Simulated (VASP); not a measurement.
# Na16HF15 (a cell with a defect) in VASP: single point with PBE

Aim: the single point of Na16HF15 (a cell with a defect) with PBE.

All numbers are computed with VASP 6.6.1; they aren't measurements. Logs are shortened: lines on timing, memory, paths and dates and some standing lists are left out, and cuts for length are marked.

**1. The cell of the first run**

The cell holds a defect, 32 atoms: a = 8.165 Å, b = 8.165 Å, c = 8.165 Å, α = 109.47°, β = 109.47°, γ = 109.47°.

**2. Single point, PBE**

File INCAR:

```
PREC = Accurate ; ENCUT = 520
EDIFF = 1E-6 ; ISMEAR = -1
SIGMA = 0.01 ; LREAL = Auto
LASPH = True ; NELM = 100
ALGO = Normal ; ISIF = 2
LWAVE = False ; LCHARG = True
GGA = PE ; LELF = True
LVHAR = True ; NBANDS = 131
```

File KPOINTS:

```
Automatic mesh
0
Gamma
  2 2 2
  0.5 0.5 0.5
```

File POSCAR:

```
Na16HF15
1.0
   -4.7138626500      4.7138626500      4.7138626500
    4.7138626500     -4.7138626500      4.7138626500
    4.7138626500      4.7138626500     -4.7138626500
Na F H
16 15 1
Direct
    0.0000000000      0.0000000000      0.0000000000
    0.0000000000      0.2500000000      0.7500000000
    0.0000000000      0.5000000000      0.5000000000
    0.0000000000      0.7500000000      0.2500000000
    0.2500000000      0.0000000000      0.7500000000
    0.2481402245      0.2481402245      0.5000000000
    0.2481402245      0.5000000000      0.2481402245
    0.2500000000      0.7500000000      0.0000000000
    0.5000000000      0.0000000000      0.5000000000
    0.5000000000      0.2481402245      0.2481402245
    0.5000000000      0.5000000000      0.0000000000
    0.5000000000      0.7518597755      0.7518597755
    0.7500000000      0.0000000000      0.2500000000
    0.7500000000      0.2500000000      0.0000000000
    0.7518597755      0.5000000000      0.7518597755
    0.7518597755      0.7518597755      0.5000000000
    0.0000000000      0.0000000000      0.5000000000
   -0.0006648262      0.2496675869      0.2496675869
    0.0000000000      0.5000000000      0.0000000000
    0.0006648262      0.7503324131      0.7503324131
    0.2496675869     -0.0006648262      0.2496675869
    0.2496675869      0.2496675869     -0.0006648262
    0.2496675869      0.5000000000      0.7503324131
    0.2496675869      0.7503324131      0.5000000000
    0.5000000000      0.0000000000      0.0000000000
    0.5000000000      0.2496675869      0.7503324131
    0.5000000000      0.7503324131      0.2496675869
    0.7503324131      0.0006648262      0.7503324131
    0.7503324131      0.2496675869      0.5000000000
    0.7503324131      0.5000000000      0.2496675869
    0.7503324131      0.7503324131      0.0006648262
    0.5000000000      0.5000000000      0.5000000000
```

Potentials or basis: VASP PAW PBE potentials, release 64 (Na_pv, F, H).

Run with:

```bash
> cat potpaw_PBE.64/Na_pv/POTCAR potpaw_PBE.64/F/POTCAR potpaw_PBE.64/H/POTCAR > POTCAR
> mpirun -np 1 vasp_std > vasp.out
```

OUTCAR:

```text
PREC = Accurate
   ENCUT = 520
   EDIFF = 1E-6
   ISMEAR = -1
   LREAL = Auto
   LASPH = True
   NELM = 100
   ISIF = 2
   GGA = PE

 ion  position               nearest neighbor table
   1  0.000  0.000  0.000-
   2  0.000  0.250  0.750-
   3  0.000  0.500  0.500-
   4  0.000  0.750  0.250-
   5  0.250  0.000  0.750-
   6  0.248  0.248  0.500-  17 2.34
   7  0.248  0.500  0.248-  19 2.34
   8  0.250  0.750  0.000-
   9  0.500  0.000  0.500-
  10  0.500  0.248  0.248-  25 2.34
  11  0.500  0.500  0.000-
  12  0.500  0.752  0.752-  25 2.34
  13  0.750  0.000  0.250-
  14  0.750  0.250  0.000-
  15  0.752  0.500  0.752-  19 2.34
  16  0.752  0.752  0.500-  17 2.34
  17  0.000  0.000  0.500-   6 2.34  16 2.34
  18  0.999  0.250  0.250-
  19  0.000  0.500  0.000-   7 2.34  15 2.34
  20  0.001  0.750  0.750-
  21  0.250  0.999  0.250-
  22  0.250  0.250  0.999-
  23  0.250  0.500  0.750-
  24  0.250  0.750  0.500-
  25  0.500  0.000  0.000-  10 2.34  12 2.34
  26  0.500  0.250  0.750-
  27  0.500  0.750  0.250-
  28  0.750  0.001  0.750-
  29  0.750  0.250  0.500-
  30  0.750  0.500  0.250-
  31  0.750  0.750  0.001-
  32  0.500  0.500  0.500-

  LATTYP: Found a body centered cubic cell.
 ALAT       =     9.4277253000

  Lattice vectors:

 A1 = (  -4.7138626500,   4.7138626500,   4.7138626500)
 A2 = (   4.7138626500,  -4.7138626500,   4.7138626500)
 A3 = (   4.7138626500,   4.7138626500,  -4.7138626500)

Analysis of symmetry for initial positions (statically):
=====================================================================
 Subroutine PRICEL returns:
 Original cell was already a primitive cell.

 Routine SETGRP: Setting up the symmetry group for a
 body centered cubic supercell.

 Subroutine GETGRP returns: Found 48 space group operations
 (whereof 12 operations were pure point group operations)
 out of a pool of 48 trial point group operations.

The static configuration has the point symmetry D_3d.
 The point group associated with its full space group is O_h .

Analysis of symmetry for dynamics (positions and initial velocities):
=====================================================================
 Subroutine PRICEL returns:
 Original cell was already a primitive cell.

 Routine SETGRP: Setting up the symmetry group for a
 body centered cubic supercell.

 Subroutine GETGRP returns: Found 48 space group operations
 (whereof 12 operations were pure point group operations)
 out of a pool of 48 trial point group operations.

The dynamic configuration has the point symmetry D_3d.
 The point group associated with its full space group is O_h .

 Subroutine INISYM returns: Found 48 space group operations
 (whereof 12 operations are pure point group operations),
 and found     1 'primitive' translations

----------------------------------------------------------------------------------------

                                     Primitive cell

  volume of cell :     418.9776

  direct lattice vectors                    reciprocal lattice vectors
    -4.713862650  4.713862650  4.713862650     0.000000000  0.106070125  0.106070125
     4.713862650 -4.713862650  4.713862650     0.106070125  0.000000000  0.106070125
     4.713862650  4.713862650 -4.713862650     0.106070125  0.106070125  0.000000000

  length of vectors
     8.164649610  8.164649610  8.164649610     0.150005809  0.150005809  0.150005809

  position of ions in fractional coordinates (direct lattice)
     0.000000000  0.000000000  0.000000000
     0.000000000  0.250000000  0.750000000
     0.000000000  0.500000000  0.500000000
     0.000000000  0.750000000  0.250000000
     0.250000000  0.000000000  0.750000000
     0.248140224  0.248140224  0.500000000
[... 24 lines left out ...]
     0.750332413  0.750332413  0.000664826
     0.500000000  0.500000000  0.500000000

  ion indices of the primitive-cell ions
   primitive index   ion index
                 1           1
                 2           2
                 3           3
                 4           4
                 5           5
                 6           6
[... 24 lines left out ...]
                31          31
                32          32

----------------------------------------------------------------------------------------

 KPOINTS: Automatic mesh

Automatic generation of k-mesh.
 Grid dimensions read from file:
 generate k-points for:    2    2    2

 Generating k-lattice:

  Cartesian coordinates                     Fractional coordinates (reciprocal lattice)
     0.000000000  0.053035062  0.053035062     0.500000000  0.000000000  0.000000000
     0.053035062  0.000000000  0.053035062     0.000000000  0.500000000  0.000000000
     0.053035062  0.053035062  0.000000000     0.000000000  0.000000000  0.500000000

  Length of vectors
     0.075002905  0.075002905  0.075002905

  Shift w.r.t. Gamma in fractional coordinates (k-lattice)
     0.500000000  0.500000000  0.500000000

 Subroutine IBZKPT returns following result:
 ===========================================

 Found      2 irreducible k-points:

 Following reciprocal coordinates:
            Coordinates               Weight
  0.250000  0.250000  0.250000      2.000000
 -0.250000  0.250000  0.250000      6.000000
   k-points           NKPTS =      2   k-points in BZ     NKDIM =      2   number of bands    NBANDS=    131
   number of dos      NEDOS =    301   number of ions     NIONS =     32
   total plane-waves  NPLWV = 262144
   dimension x,y,z NGX =    64 NGY =   64 NGZ =   64
   dimension x,y,z NGXF=   128 NGYF=  128 NGZF=  128
   ions per type =              16  15   1
   NGX,Y,Z   is equivalent  to a cutoff of  13.03, 13.03, 13.03 a.u.
   NGXF,Y,Z  is equivalent  to a cutoff of  26.06, 26.06, 26.06 a.u.
 SYSTEM =  unknown system
   PREC   = accura    normal or accurate (medium, high low for compatibility)
   ISTART =      0    job   : 0-new  1-cont  2-samecut
   ICHARG =      2    charge: 1-file 2-atom 10-const
   ISPIN  =      1    spin polarized calculation?
   LNONCOLLINEAR =      F non collinear calculations
   LSORBIT =      F    spin-orbit coupling
   LASPH  =      T    aspherical Exc in radial PAW
   ENCUT  =  520.0 eV  38.22 Ry    6.18 a.u.  15.18 15.18 15.18*2*pi/ulx,y,z
   NELM   =    100;   NELMIN=  2; NELMDL= -5     # of ELM steps
   EDIFF  = 0.1E-05   stopping-criterion for ELM
   LREAL  =      T    real-space projection
   EDIFFG = 0.1E-04   stopping-criterion for IOM
   NSW    =      0    number of steps for IOM
   IBRION =     -1    ionic relax: 0-MD 1-quasi-New 2-CG
   NFREE  =      0    steps in history (QN), initial steepest desc. (CG)
   ISIF   =      2    stress and relaxation
   ISYM   =      2    0-nonsym 1-usesym 2-fastsym
   POTIM  = 0.5000    time-step for ionic-motion
   TEBEG  =    0.0;   TEEND  =   0.0 temperature during run
   PSTRESS=    0.0 pullay stress
   NELECT =     218.0000    total number of electrons
   NUPDOWN=      -1.0000    fix difference up-down
   EMIN   =  10.00;   EMAX   =-10.00  energy-range for DOS
   EFERMI =   0.00;   METHOD = LEGACY
   ISMEAR =    -1;   SIGMA  =   0.01  broadening in eV -4-tet -1-fermi 0-gaus
   EFERMI_NEDOS =   21; number of points for ismear=-14 and -15
   IALGO  =     38    algorithm
   IMIX   =      4    mixing-type and parameters
     AMIX     =   0.40;   BMIX     =  1.00
     AMIX_MAG =   1.60;   BMIX_MAG =  1.00
  volume/ion in A,a.u.               =      13.09        88.36
  Fermi-wavevector in a.u.,A,eV,Ry     =   1.316730  2.488259 23.589481  1.733778
  Thomas-Fermi vector in A             =   2.446821
   LORBIT       =      0    0 simple, 1 ext, 2 COOP (PROOUT), +10 PAW based schemes
   GGA     = PE    functional components
   LHFCALC =     F    Hartree Fock is set to
   AEXX    =    0.0000 exact exchange contribution
   IVDW    =     0    specifies the selected vdW correction
   LEPSILON=     F    determine dielectric tensor
   LRPA    =     F    only Hartree local field effects (RPA)
 non-spin polarized calculation
  energy-cutoff  :      520.00
  volume of cell :      418.98
 maximum number of plane-waves:     11326
 NGX is ok and might be reduce to    64
   NGX = 31   NGY = 31   NGZ = 31

 number of electron     217.9999652 magnetization

 Free energy of the ion-electron system (eV)
  ---------------------------------------------------
  ext. energy  EPLUGINS =         0.00000000
  ---------------------------------------------------
  free energy    TOTEN  =      -133.62647228 eV

  energy without entropy =     -133.62647228  energy(sigma->0) =     -133.62647228

 E-fermi :  -0.2085     XC(G=0):  -8.8580

 val. band max:       -0.4429939987   @ k =   0.2500   0.2500   0.2500
 cond. band min:       4.5187680509   @ k =  -0.2500   0.2500   0.2500
 fundamental gap:      4.9617620497
 Fermi energy:        -0.2085333756

 k-point     1 :       0.2500    0.2500    0.2500
  band No.  band energies     occupation
      1     -21.9834      2.00000
      2     -21.9834      2.00000
      3     -21.9834      2.00000
      4     -21.9621      2.00000
      5     -21.9586      2.00000
      6     -21.9586      2.00000
[... 113 lines left out ...]
    120       8.6977      0.00000
    121       8.6977      0.00000

 k-point     2 :      -0.2500    0.2500    0.2500
  band No.  band energies     occupation
      1     -22.0954      2.00000
      2     -22.0934      2.00000
      3     -22.0934      2.00000
      4     -22.0808      2.00000
      5     -21.9773      2.00000
      6     -21.9608      2.00000
[... 113 lines left out ...]
    120       8.8956      0.00000
    121       8.8956      0.00000
 [bands above 121 left out]

------------------------ aborting loop because EDIFF is reached ----------------------------------------

  FORCE on cell =-STRESS in cart. coord.  units (eV):
  Direction    XX          YY          ZZ          XY          YZ          ZX
  --------------------------------------------------------------------------------------
  -------------------------------------------------------------------------------------
  Total       -0.7323247     -0.7323247     -0.7323247     -0.0000000      0.0000000     -0.0000000
  in kB       -2.8004221     -2.8004221     -2.8004221     -0.0000000      0.0000000     -0.0000000
  external PRESSURE =      -2.8004221 kB  Pullay stress =       0.0000000 kB

 VOLUME and BASIS-vectors are now :
 -----------------------------------------------------------------------------
  energy-cutoff  :      520.00
  volume of cell :      418.98
      direct lattice vectors                 reciprocal lattice vectors
    -4.713862650  4.713862650  4.713862650     0.000000000  0.106070125  0.106070125
     4.713862650 -4.713862650  4.713862650     0.106070125  0.000000000  0.106070125
     4.713862650  4.713862650 -4.713862650     0.106070125  0.106070125  0.000000000

 POSITION                                       TOTAL-FORCE (eV/Angst)
 -----------------------------------------------------------------------------------
      0.00000      0.00000      0.00000         0.000000     -0.000000      0.000000
      4.71386      2.35693     -2.35693         0.000000     -0.000000      0.000000
      4.71386      0.00000      0.00000         0.000000     -0.000000      0.000000
      4.71386     -2.35693      2.35693         0.000000     -0.000000      0.000000
      2.35693      4.71386     -2.35693         0.000000     -0.000000      0.000000
      2.35693      2.35693     -0.01753         0.000000     -0.000000      0.002343
[... 24 lines left out ...]
      0.00313      0.00313      7.07079         0.003158      0.003158      0.000000
      2.35693      2.35693      2.35693         0.000000     -0.000000      0.000000
 -----------------------------------------------------------------------------------
    total drift:                                0.000000      0.000000     -0.000000

  FREE ENERGIE OF THE ION-ELECTRON SYSTEM (eV)
  ---------------------------------------------------
  free  energy   TOTEN  =      -133.6264722773 eV

  energy  without entropy=     -133.6264722773  energy(sigma->0) =     -133.62647228
```

Wall time 4.5 min (1 thread of AMD EPYC 7R43 (Zen 3), shared host); peak memory 0.52 GiB.

Results:

```
Free energy            : -133.6265 eV
Pressure               : -0.3 GPa
Largest force          : 0.004 eV/Å
Band gap on the k mesh : 4.96 eV
```

Forces in eV/Å, atoms in the order of the input:
```
Na   0.000  0.000  0.000
Na   0.000  0.000  0.000
Na   0.000  0.000  0.000
Na   0.000  0.000  0.000
Na   0.000  0.000  0.000
Na   0.000  0.000  0.002
Na   0.000  0.002  0.000
Na   0.000  0.000  0.000
Na   0.000  0.000  0.000
Na   0.002  0.000  0.000
Na   0.000  0.000  0.000
Na  -0.002  0.000  0.000
Na   0.000  0.000  0.000
Na   0.000  0.000  0.000
Na   0.000 -0.002  0.000
Na   0.000  0.000 -0.002
F    0.000  0.000  0.000
F    0.000 -0.003 -0.003
F    0.000  0.000  0.000
F    0.000  0.003  0.003
F   -0.003  0.000 -0.003
F   -0.003 -0.003  0.000
F    0.003  0.000 -0.003
F    0.003 -0.003  0.000
F    0.000  0.000  0.000
F    0.000  0.003 -0.003
F    0.000 -0.003  0.003
F    0.003  0.000  0.003
F   -0.003  0.003  0.000
F   -0.003  0.000  0.003
F    0.003  0.003  0.000
H    0.000  0.000  0.000
```

Levels at points of the mesh, in eV from the valence-band top:
| k point | band 107 | band 108 | band 109 | band 110 | band 111 | band 112 |
| --- | --- | --- | --- | --- | --- | --- |
| (0.25, 0.25, 0.25) | -2.06 | -2.06 | 0.00 | 5.70 | 5.70 | 5.70 |
